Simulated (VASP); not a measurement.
# TlSn (Pmmm) in VASP: notebook, part 2 of 2

VASP 6.6.1. The steps go on from the part before.

**3. Single point, PBEsol (strain +0.0625 x Voigt [1, -1, 0, 0, 0, 0])**

INCAR reads:

```
SYSTEM = TlSn
PREC = Accurate
ENCUT = 520
EDIFF = 1E-6
ISMEAR = 0
SIGMA = 0.15
LREAL = .False.
LASPH = .True.
NELM = 80
ALGO = Fast
ISIF = 2
LWAVE = .False.
LCHARG = .False.
GGA = PS
NBANDS = 20
```

KPOINTS reads:

```
Automatic mesh
0
Gamma
  14 14 12
  0 0 0
```

POSCAR reads:

```
TlSn
1.0
    3.8406504820      0.0000000000      0.0000000000
    0.0000000000      3.3888092488      0.0000000000
    0.0000000000      0.0000000000      4.3750000000
Tl Sn
1 1
Direct
    0.0000000000      0.0000000000      0.0000000000
    0.5000000000      0.5000000000      0.5000000000
```

Potentials or basis: VASP PAW PBE potentials, release 64 (Tl_d, Sn_d).

The run is started by

```console
$ cat potpaw_PBE.64/Tl_d/POTCAR potpaw_PBE.64/Sn_d/POTCAR > POTCAR
$ mpirun -np 1 vasp_std > vasp.out
```

OUTCAR:

```text
SYSTEM = TlSn
   PREC = Accurate
   ENCUT = 520
   EDIFF = 1E-6
   ISMEAR = 0
   LREAL = .False.
   LASPH = .True.
   NELM = 80
   ISIF = 2
   GGA = PS

 ion  position               nearest neighbor table
   1  0.000  0.000  0.000-   2 3.37   2 3.37   2 3.37   2 3.37   2 3.37   2 3.37   2 3.37   2 3.37

   2  0.500  0.500  0.500-   1 3.37   1 3.37   1 3.37   1 3.37   1 3.37   1 3.37   1 3.37   1 3.37

  LATTYP: Found a simple orthorhombic cell.
 ALAT       =     3.3888092488
 B/A-ratio  =     1.1333333333
 C/A-ratio  =     1.2910139458

  Lattice vectors:

 A1 = (   0.0000000000,  -3.3888092488,   0.0000000000)
 A2 = (   3.8406504820,   0.0000000000,   0.0000000000)
 A3 = (   0.0000000000,   0.0000000000,   4.3750000000)

Analysis of symmetry for initial positions (statically):
=====================================================================
 Subroutine PRICEL returns:
 Original cell was already a primitive cell.

 Routine SETGRP: Setting up the symmetry group for a
 simple orthorhombic supercell.

 Subroutine GETGRP returns: Found  8 space group operations
 (whereof  8 operations were pure point group operations)
 out of a pool of  8 trial point group operations.

The static configuration has the point symmetry D_2h.

Analysis of symmetry for dynamics (positions and initial velocities):
=====================================================================
 Subroutine PRICEL returns:
 Original cell was already a primitive cell.

 Routine SETGRP: Setting up the symmetry group for a
 simple orthorhombic supercell.

 Subroutine GETGRP returns: Found  8 space group operations
 (whereof  8 operations were pure point group operations)
 out of a pool of  8 trial point group operations.

The dynamic configuration has the point symmetry D_2h.

 Subroutine INISYM returns: Found  8 space group operations
 (whereof  8 operations are pure point group operations),
[... 112 lines left out ...]
   EFERMI_NEDOS =   21; number of points for ismear=-14 and -15
   IALGO  =     68    algorithm
   IMIX   =      4    mixing-type and parameters
     AMIX     =   0.40;   BMIX     =  1.00
     AMIX_MAG =   1.60;   BMIX_MAG =  1.00
  volume/ion in A,a.u.               =      28.47       192.13
  Fermi-wavevector in a.u.,A,eV,Ry     =   1.276594  2.412413 22.173305  1.629692
  Thomas-Fermi vector in A             =   2.409241
   LORBIT       =      0    0 simple, 1 ext, 2 COOP (PROOUT), +10 PAW based schemes
   GGA     = PS    functional components
   LHFCALC =     F    Hartree Fock is set to
   AEXX    =    0.0000 exact exchange contribution
   IVDW    =     0    specifies the selected vdW correction
   LEPSILON=     F    determine dielectric tensor
   LRPA    =     F    only Hartree local field effects (RPA)
 non-spin polarized calculation
 RMM-DIIS sequential band-by-band and
 Gauss-broadening in eV      SIGMA  =   0.15
  energy-cutoff  :      520.00
  volume of cell :       56.94
 maximum number of plane-waves:      1556
 NGX is ok and might be reduce to    30
   NGX = 15   NGY = 13   NGZ = 17

 number of electron      26.9999996 magnetization

 Free energy of the ion-electron system (eV)
  ---------------------------------------------------
  ext. energy  EPLUGINS =         0.00000000
  ---------------------------------------------------
  free energy    TOTEN  =        -6.77540016 eV

  energy without entropy =       -6.76355904  energy(sigma->0) =       -6.76947960

 E-fermi :   6.8842     XC(G=0): -10.3354

 val. band max:        6.8839333889   @ k =   0.4286   0.4286   0.5000
 cond. band min:       6.8872873329   @ k =   0.0714   0.0714   0.2500
 fundamental gap:      0.0033539440
 Fermi energy:         6.8842211979

 k-point     1 :       0.0000    0.0000    0.0000
  band No.  band energies     occupation
      1     -14.5812      2.00000
      2     -14.5304      2.00000
      3     -14.5153      2.00000
      4     -14.4817      2.00000
      5     -14.4801      2.00000
      6      -4.7240      2.00000
[... 541 lines left out ...]
     19      17.1891      0.00000
     20      18.7127      0.00000

 [... further k-points ...]

------------------------ aborting loop because EDIFF is reached ----------------------------------------

  FORCE on cell =-STRESS in cart. coord.  units (eV):
  Direction    XX          YY          ZZ          XY          YZ          ZX
  --------------------------------------------------------------------------------------
  -------------------------------------------------------------------------------------
  Total       -0.8262652     -0.2964880     -0.3775489      0.0000000      0.0000000      0.0000000
  in kB      -23.2487745     -8.3423361    -10.6231617      0.0000000      0.0000000      0.0000000
  external PRESSURE =     -14.0714241 kB  Pullay stress =       0.0000000 kB

 VOLUME and BASIS-vectors are now :
 -----------------------------------------------------------------------------
  energy-cutoff  :      520.00
  volume of cell :       56.94
      direct lattice vectors                 reciprocal lattice vectors
     3.840650482  0.000000000  0.000000000     0.260372561  0.000000000  0.000000000
     0.000000000  3.388809249  0.000000000     0.000000000  0.295088902  0.000000000
     0.000000000  0.000000000  4.375000000     0.000000000  0.000000000  0.228571429

 POSITION                                       TOTAL-FORCE (eV/Angst)
 -----------------------------------------------------------------------------------
      0.00000      0.00000      0.00000         0.000000      0.000000      0.000000
      1.92033      1.69440      2.18750         0.000000      0.000000      0.000000
 -----------------------------------------------------------------------------------
    total drift:                                0.000000      0.000000      0.000000

  FREE ENERGIE OF THE ION-ELECTRON SYSTEM (eV)
  ---------------------------------------------------
  free  energy   TOTEN  =        -6.7754001564 eV

  energy  without entropy=       -6.7635590435  energy(sigma->0) =       -6.76947960
```

OSZICAR:

```text
N       E                     dE             d eps       ncg     rms          rms(c)
DAV:   1     0.199319620456E+03    0.19932E+03   -0.13735E+04 18352   0.171E+03
DAV:   2     0.796948836863E+01   -0.19135E+03   -0.18633E+03 18080   0.433E+02
DAV:   3    -0.646262839115E+01   -0.14432E+02   -0.14298E+02 20644   0.103E+02
DAV:   4    -0.682482897253E+01   -0.36220E+00   -0.36199E+00 20220   0.161E+01
DAV:   5    -0.683553268691E+01   -0.10704E-01   -0.10703E-01 22328   0.294E+00    0.295E+00
RMM:   6    -0.678560940872E+01    0.49923E-01   -0.81343E-02 19718   0.232E+00    0.197E+00
RMM:   7    -0.677617474363E+01    0.94347E-02   -0.43118E-02 19821   0.175E+00    0.700E-01
RMM:   8    -0.677536397810E+01    0.81077E-03   -0.43325E-03 22305   0.588E-01    0.608E-02
RMM:   9    -0.677539387798E+01   -0.29900E-04   -0.75298E-04 25849   0.224E-01    0.416E-02
RMM:  10    -0.677539937833E+01   -0.55004E-05   -0.10299E-04 27897   0.103E-01    0.232E-02
RMM:  11    -0.677540073373E+01   -0.13554E-05   -0.27170E-05 24732   0.461E-02    0.876E-03
RMM:  12    -0.677540015639E+01    0.57734E-06   -0.47702E-06 19256   0.203E-02
   1 F= -.67754002E+01 E0= -.67694796E+01  d E =-.118411E-01
```

Run time: 11 min. Hardware: 1 thread of Intel Xeon 8259CL, shared host; peak memory 0.59 GiB.

What came out:

- Free energy: -6.7754 eV
- Pressure: -1.4 GPa
- Band gap on the k mesh: zero (an odd number of electrons rules out a gap without spin polarisation)

Stress tensor (GPa, compression positive):
```
-2.32  0.00  0.00
 0.00 -0.83  0.00
 0.00  0.00 -1.06
```

Levels at points of the mesh, in eV from the Fermi level:
```csv
k point,band 12,band 13,band 14,band 15,band 16,band 17
"(0.00, 0.00, 0.00)",-3.10,-1.60,0.41,3.09,4.59,7.00
"(0.50, 0.00, 0.00)",-7.43,1.19,1.38,1.80,2.12,5.26
"(0.00, 0.50, 0.00)",-6.56,0.91,1.68,1.93,2.87,3.57
"(0.50, 0.50, 0.00)",-4.48,-3.27,-2.99,2.47,4.35,4.47
"(0.00, 0.00, 0.50)",-8.05,2.35,3.23,3.67,3.73,4.79
"(0.50, 0.00, 0.50)",-6.14,-3.91,-3.75,5.47,8.12,8.17
"(0.00, 0.50, 0.50)",-5.10,-3.70,-3.28,3.72,6.09,6.09
"(0.50, 0.50, 0.50)",-3.85,-1.48,-0.48,-0.46,0.19,0.25
```

Caveat: the cell differs from its parent crystal (strain +0.0625 x Voigt [1, -1, 0, 0, 0, 0]); the PAW data sets were made with another functional, which shifts forces and pressure a little; spin-orbit coupling is left out, which moves the levels of the heavy elements.
